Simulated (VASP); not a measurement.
# LuNiC2 (Amm2) in VASP: single point with LDA

Aim: the single point of LuNiC2 with LDA.

All numbers are computed with VASP 6.6.1; they aren't measurements. Logs are shortened: lines on timing, memory, paths and dates and some standing lists are left out, and cuts for length are marked.

### 1 The cell of the first run

Symmetry: Amm2, No. 38, orthorhombic system. The conventional cell has a = 3.448 Å, b = 4.457 Å, c = 5.914 Å, α = 90.00°, β = 90.00°, γ = 90.00°. Lu (site symmetry mm2) has 8 C at 2.56 to 2.60 Å and 6 Ni at 2.88 to 2.89 Å within 3.4 Å. Within 2.5 Å of Ni (site symmetry mm2) lie 4 C at 1.91 to 1.96 Å. C (site symmetry m) has 1 C at 1.37 Å within 1.8 Å.

### 2 Single point, LDA, collinear spin, ferromagnetic start

The input, INCAR:

```
PREC = Accurate ; ENCUT = 600
EDIFF = 1E-6 ; ISMEAR = -1
SIGMA = 0.05 ; LREAL = F
LASPH = T ; NELM = 200
ALGO = Normal ; ISIF = 2
LWAVE = F ; LCHARG = F
ISPIN = 2 ; MAGMOM = 0 1.5 0 0
LORBIT = 11 ; LMAXMIX = 4
GGA = CA ; NBANDS = 34
GGA_COMPAT = F
```

The input, KPOINTS:

```
Automatic mesh
0
Gamma
  8 8 8
```

The input, POSCAR:

```
LuNiC2
1.0
    3.4477031900      0.0000000000      0.0000000000
    0.0000000000      2.2283648400      2.9569991500
    0.0000000000     -2.2283648400      2.9569991500
Lu Ni C
1 1 2
Direct
    0.0000000000      0.9982328700      0.9982328700
    0.5000000000      0.3889052300      0.3889052300
    0.5000000000      0.8530720600      0.5447908500
    0.5000000000      0.5447908500      0.8530720600
```

Potentials or basis: VASP PAW PBE potentials, release 64 (Lu, Ni, C).

Command:

```sh
$ cat potpaw_PBE.64/Lu/POTCAR potpaw_PBE.64/Ni/POTCAR potpaw_PBE.64/C/POTCAR > POTCAR
$ mpirun -np 1 vasp_std > vasp.out
```

OUTCAR:

```text
PREC = Accurate
   ENCUT = 600
   EDIFF = 1E-6
   ISMEAR = -1
   LREAL = F
   LASPH = T
   NELM = 200
   ISIF = 2
   ISPIN = 2
   LORBIT = 11
   GGA = CA

 ion  position               nearest neighbor table
   1  0.000  0.998  0.998-   3 2.56   4 2.56   3 2.56   4 2.56   4 2.60   3 2.60   4 2.60   3 2.60
                             2 2.88   2 2.88   2 2.89   2 2.89   2 2.89   2 2.89
   2  0.500  0.389  0.389-   4 1.91   3 1.91   3 1.96   4 1.96   1 2.88   1 2.88   1 2.89   1 2.89
                             1 2.89   1 2.89
   3  0.500  0.853  0.545-   4 1.37   2 1.91   2 1.96   1 2.56   1 2.56   1 2.60   1 2.60
   4  0.500  0.545  0.853-   3 1.37   2 1.91   2 1.96   1 2.56   1 2.56   1 2.60   1 2.60

  LATTYP: Found a base centered orthorhombic cell.
 ALAT       =     4.4567296800
 B/A-ratio  =     1.3269816041
 C/A-ratio  =     0.7735948638

  Lattice vectors:

 A1 = (   0.0000000000,   2.2283648400,  -2.9569991500)
 A2 = (   0.0000000000,   2.2283648400,   2.9569991500)
 A3 = (   3.4477031900,   0.0000000000,   0.0000000000)

Analysis of symmetry for initial positions (statically):
=====================================================================
 Subroutine PRICEL returns:
 Original cell was already a primitive cell.

 Routine SETGRP: Setting up the symmetry group for a
 base centered orthorhombic supercell.

 Subroutine GETGRP returns: Found  4 space group operations
 (whereof  4 operations were pure point group operations)
 out of a pool of  8 trial point group operations.

The static configuration has the point symmetry C_2v.

Analysis of symmetry for dynamics (positions and initial velocities):
=====================================================================
 Subroutine PRICEL returns:
 Original cell was already a primitive cell.

 Routine SETGRP: Setting up the symmetry group for a
 base centered orthorhombic supercell.

 Subroutine GETGRP returns: Found  4 space group operations
 (whereof  4 operations were pure point group operations)
 out of a pool of  8 trial point group operations.

The dynamic configuration has the point symmetry C_2v.

Analysis of structural, dynamic, and magnetic symmetry:
=====================================================================
 Subroutine PRICEL returns:
 Original cell was already a primitive cell.

 Routine SETGRP: Setting up the symmetry group for a
 base centered orthorhombic supercell.

 Subroutine GETGRP returns: Found  4 space group operations
 (whereof  4 operations were pure point group operations)
 out of a pool of  8 trial point group operations.

The overall configuration has the point symmetry C_2v.

 Subroutine INISYM returns: Found  4 space group operations
 (whereof  4 operations are pure point group operations),
 and found     1 'primitive' translations

----------------------------------------------------------------------------------------

                                     Primitive cell

  volume of cell :      45.4357

  direct lattice vectors                    reciprocal lattice vectors
     3.447703190  0.000000000  0.000000000     0.290048170  0.000000000  0.000000000
     0.000000000  2.228364840  2.956999150     0.000000000  0.224379774  0.169090343
     0.000000000 -2.228364840  2.956999150     0.000000000 -0.224379774  0.169090343

  length of vectors
     3.447703190  3.702627963  3.702627963     0.290048170  0.280958764  0.280958764

  position of ions in fractional coordinates (direct lattice)
     0.000000000  0.998232870  0.998232870
     0.500000000  0.388905230  0.388905230
     0.500000000  0.853072060  0.544790850
     0.500000000  0.544790850  0.853072060

  ion indices of the primitive-cell ions
   primitive index   ion index
                 1           1
                 2           2
                 3           3
                 4           4

----------------------------------------------------------------------------------------

 KPOINTS: Automatic mesh

Automatic generation of k-mesh.
 Grid dimensions read from file:
 generate k-points for:    8    8    8

 Generating k-lattice:

  Cartesian coordinates                     Fractional coordinates (reciprocal lattice)
     0.036256021  0.000000000  0.000000000     0.125000000  0.000000000  0.000000000
     0.000000000  0.028047472  0.021136293     0.000000000  0.125000000  0.000000000
     0.000000000 -0.028047472  0.021136293     0.000000000  0.000000000  0.125000000

  Length of vectors
     0.036256021  0.035119846  0.035119846

  Shift w.r.t. Gamma in fractional coordinates (k-lattice)
     0.000000000  0.000000000  0.000000000

 Subroutine IBZKPT returns following result:
 ===========================================

 Found    105 irreducible k-points:

 Following reciprocal coordinates:
            Coordinates               Weight
  0.000000  0.000000  0.000000      1.000000
  0.125000  0.000000  0.000000      2.000000
  0.250000  0.000000  0.000000      2.000000
  0.375000  0.000000  0.000000      2.000000
  0.500000  0.000000  0.000000      1.000000
  0.000000  0.125000 -0.000000      4.000000
[... 16 lines left out ...]
  0.250000  0.500000 -0.000000      4.000000
  0.375000  0.500000 -0.000000      4.000000
 [... further k-points ...]
   k-points           NKPTS =    105   k-points in BZ     NKDIM =    105   number of bands    NBANDS=     34
   number of dos      NEDOS =    301   number of ions     NIONS =      4
   total plane-waves  NPLWV =  25200
   dimension x,y,z NGX =    28 NGY =   30 NGZ =   30
   dimension x,y,z NGXF=    56 NGYF=   60 NGZF=   60
   ions per type =               1   1   2
   NGX,Y,Z   is equivalent  to a cutoff of  13.50, 13.47, 13.47 a.u.
   NGXF,Y,Z  is equivalent  to a cutoff of  27.00, 26.94, 26.94 a.u.
 SYSTEM =  unknown system
   PREC   = accura    normal or accurate (medium, high low for compatibility)
   ISTART =      0    job   : 0-new  1-cont  2-samecut
   ICHARG =      2    charge: 1-file 2-atom 10-const
   ISPIN  =      2    spin polarized calculation?
   LNONCOLLINEAR =      F non collinear calculations
   LSORBIT =      F    spin-orbit coupling
   LASPH  =      T    aspherical Exc in radial PAW
   ENCUT  =  600.0 eV  44.10 Ry    6.64 a.u.   6.89  7.40  7.40*2*pi/ulx,y,z
   NELM   =    200;   NELMIN=  2; NELMDL= -5     # of ELM steps
   EDIFF  = 0.1E-05   stopping-criterion for ELM
   LREAL  =      F    real-space projection
   EDIFFG = 0.1E-04   stopping-criterion for IOM
   NSW    =      0    number of steps for IOM
   IBRION =     -1    ionic relax: 0-MD 1-quasi-New 2-CG
   NFREE  =      0    steps in history (QN), initial steepest desc. (CG)
   ISIF   =      2    stress and relaxation
   ISYM   =      2    0-nonsym 1-usesym 2-fastsym
   POTIM  = 0.5000    time-step for ionic-motion
   TEBEG  =    0.0;   TEEND  =   0.0 temperature during run
   PSTRESS=    0.0 pullay stress
   NELECT =      43.0000    total number of electrons
   NUPDOWN=      -1.0000    fix difference up-down
   EMIN   =  10.00;   EMAX   =-10.00  energy-range for DOS
   EFERMI =   0.00;   METHOD = LEGACY
   ISMEAR =    -1;   SIGMA  =   0.05  broadening in eV -4-tet -1-fermi 0-gaus
   EFERMI_NEDOS =   21; number of points for ismear=-14 and -15
   IALGO  =     38    algorithm
   IMIX   =      4    mixing-type and parameters
     AMIX     =   0.40;   BMIX     =  1.00
     AMIX_MAG =   1.60;   BMIX_MAG =  1.00
  volume/ion in A,a.u.               =      11.36        76.65
  Fermi-wavevector in a.u.,A,eV,Ry     =   1.607306  3.037368 35.149728  2.583432
  Thomas-Fermi vector in A             =   2.703355
   LORBIT       =     11    0 simple, 1 ext, 2 COOP (PROOUT), +10 PAW based schemes
   GGA     = CA    functional components
   LHFCALC =     F    Hartree Fock is set to
   AEXX    =    0.0000 exact exchange contribution
   IVDW    =     0    specifies the selected vdW correction
   LEPSILON=     F    determine dielectric tensor
   LRPA    =     F    only Hartree local field effects (RPA)
 spin polarized calculation
  energy-cutoff  :      600.00
  volume of cell :       45.44
 maximum number of plane-waves:      1538
 NGX is ok and might be reduce to    28
   NGX = 13   NGY = 15   NGZ = 15

 number of electron      42.9999996 magnetization      -0.0008503

 number of electron      42.9999996 magnetization       0.0002897

 Free energy of the ion-electron system (eV)
  ---------------------------------------------------
  ext. energy  EPLUGINS =         0.00000000
  ---------------------------------------------------
  free energy    TOTEN  =       -33.63762663 eV

  energy without entropy =      -33.62871218  energy(sigma->0) =      -33.63316940

 E-fermi :   6.2845     XC(G=0): -12.8525

 val. band max:        6.2703691873   @ k =   0.2500   0.3750   0.1250
 cond. band min:       6.2889206108   @ k =   0.2500   0.2500   0.1250
 fundamental gap:      0.0185514235
 Fermi energy:         6.2844602216

 spin component 1

 k-point     1 :       0.0000    0.0000    0.0000
  band No.  band energies     occupation
      1     -49.5579      1.00000
      2     -20.4687      1.00000
      3     -20.3999      1.00000
      4     -20.3759      1.00000
      5      -9.7998      1.00000
      6      -2.2972      1.00000
[... 25 lines left out ...]
     32      18.4243      0.00000
     33      18.9773      0.00000

 k-point     2 :       0.1250    0.0000    0.0000
  band No.  band energies     occupation
      1     -49.5561      1.00000
      2     -20.5284      1.00000
      3     -20.3941      1.00000
      4     -20.3682      1.00000
      5      -9.6861      1.00000
      6      -2.2493      1.00000
[... 25 lines left out ...]
     32      19.1378      0.00000
     33      19.5291      0.00000
[... 754 lines left out ...]
     32      17.9046      0.00000
     33      19.8711      0.00000

 k-point    24 :       0.3750    0.5000   -0.0000
  band No.  band energies     occupation
      1     -49.5431      1.00000
      2     -20.7545      1.00000
      3     -20.5189      1.00000
      4     -20.3455      1.00000
      5      -8.9321      1.00000
      6      -2.9524      1.00000
[... 25 lines left out ...]
     32      17.8169      0.00000
     33      19.2209      0.00000

 [... further k-points ...]

 spin component 2

 k-point     1 :       0.0000    0.0000    0.0000
  band No.  band energies     occupation
      1     -49.5579      1.00000
      2     -20.4687      1.00000
      3     -20.3999      1.00000
      4     -20.3759      1.00000
      5      -9.7997      1.00000
      6      -2.2972      1.00000
[... 25 lines left out ...]
     32      18.4244      0.00000
     33      18.9773      0.00000

 k-point     2 :       0.1250    0.0000    0.0000
  band No.  band energies     occupation
      1     -49.5561      1.00000
      2     -20.5284      1.00000
      3     -20.3941      1.00000
      4     -20.3682      1.00000
      5      -9.6861      1.00000
      6      -2.2492      1.00000
[... 25 lines left out ...]
     32      19.1378      0.00000
     33      19.5291      0.00000
[... 754 lines left out ...]
     32      17.9046      0.00000
     33      19.8712      0.00000

 k-point    24 :       0.3750    0.5000   -0.0000
  band No.  band energies     occupation
      1     -49.5431      1.00000
      2     -20.7546      1.00000
      3     -20.5190      1.00000
      4     -20.3455      1.00000
      5      -8.9321      1.00000
      6      -2.9523      1.00000
[... 25 lines left out ...]
     32      17.8169      0.00000
     33      19.2210      0.00000

 [... further k-points ...]

 [bands above 33 left out]

------------------------ aborting loop because EDIFF is reached ----------------------------------------

  FORCE on cell =-STRESS in cart. coord.  units (eV):
  Direction    XX          YY          ZZ          XY          YZ          ZX
  --------------------------------------------------------------------------------------
  -------------------------------------------------------------------------------------
  Total       -1.7122542     -2.0623041     -2.1828973      0.0000000      0.0000000      0.0000000
  in kB      -60.3783790    -72.7220173    -76.9744371      0.0000000      0.0000000      0.0000000
  external PRESSURE =     -70.0249445 kB  Pullay stress =       0.0000000 kB

 VOLUME and BASIS-vectors are now :
 -----------------------------------------------------------------------------
  energy-cutoff  :      600.00
  volume of cell :       45.44
      direct lattice vectors                 reciprocal lattice vectors
     3.447703190  0.000000000  0.000000000     0.290048170  0.000000000  0.000000000
     0.000000000  2.228364840  2.956999150     0.000000000  0.224379774  0.169090343
     0.000000000 -2.228364840  2.956999150     0.000000000 -0.224379774  0.169090343

 POSITION                                       TOTAL-FORCE (eV/Angst)
 -----------------------------------------------------------------------------------
      0.00000      0.00000      5.90355         0.000000      0.000000      0.038487
      1.72385      0.00000      2.29998         0.000000      0.000000     -0.125424
      1.72385      0.68696      4.13348         0.000000     -0.042947      0.043469
      1.72385     -0.68696      4.13348         0.000000      0.042947      0.043469
 -----------------------------------------------------------------------------------
    total drift:                               -0.000000      0.000000     -0.000468

  FREE ENERGIE OF THE ION-ELECTRON SYSTEM (eV)
  ---------------------------------------------------
  free  energy   TOTEN  =       -33.6376266321 eV

  energy  without entropy=      -33.6287121777  energy(sigma->0) =      -33.63316940

 total charge

# of ion       s       p       d       f       tot
--------------------------------------------------
    1        2.215   6.110   0.961  14.036  23.323
    2        0.546   0.777   8.473   0.000   9.796
    3        0.848   1.610   0.000   0.000   2.458
    4        0.848   1.610   0.000   0.000   2.458
--------------------------------------------------
tot          4.457  10.108   9.434  14.036  38.035

 magnetization (x)

# of ion       s       p       d       f       tot
--------------------------------------------------
    1        0.000  -0.000  -0.000  -0.000  -0.000
    2        0.000   0.000   0.000   0.000   0.000
    3       -0.000  -0.000   0.000   0.000  -0.000
    4       -0.000  -0.000   0.000   0.000  -0.000
--------------------------------------------------
tot          0.000  -0.000   0.000  -0.000   0.000
```

Wall time 12 min (1 thread of Intel Xeon 8259CL, shared host); peak memory 0.41 GiB.

Results:

```
Free energy                                           : -33.6376 eV
Pressure                                              : -7.0 GPa
Largest force                                         : 0.125 eV/Å
Net moment                                            : 0.00 μB per cell
Valence electrons inside the program's atomic spheres : Lu 23.32; Ni 9.80; C 2.46
```

Forces in eV/Å, atoms in the order of the input:
```
Lu   0.000  0.000  0.038
Ni   0.000  0.000 -0.125
C    0.000 -0.043  0.043
C    0.000  0.043  0.043
```

Caveat: the starting moments collapsed, and a magnetic state may lie lower; the PAW data sets were made with another functional, which shifts forces and pressure a little; spin-orbit coupling is left out, which moves the levels of the heavy elements.
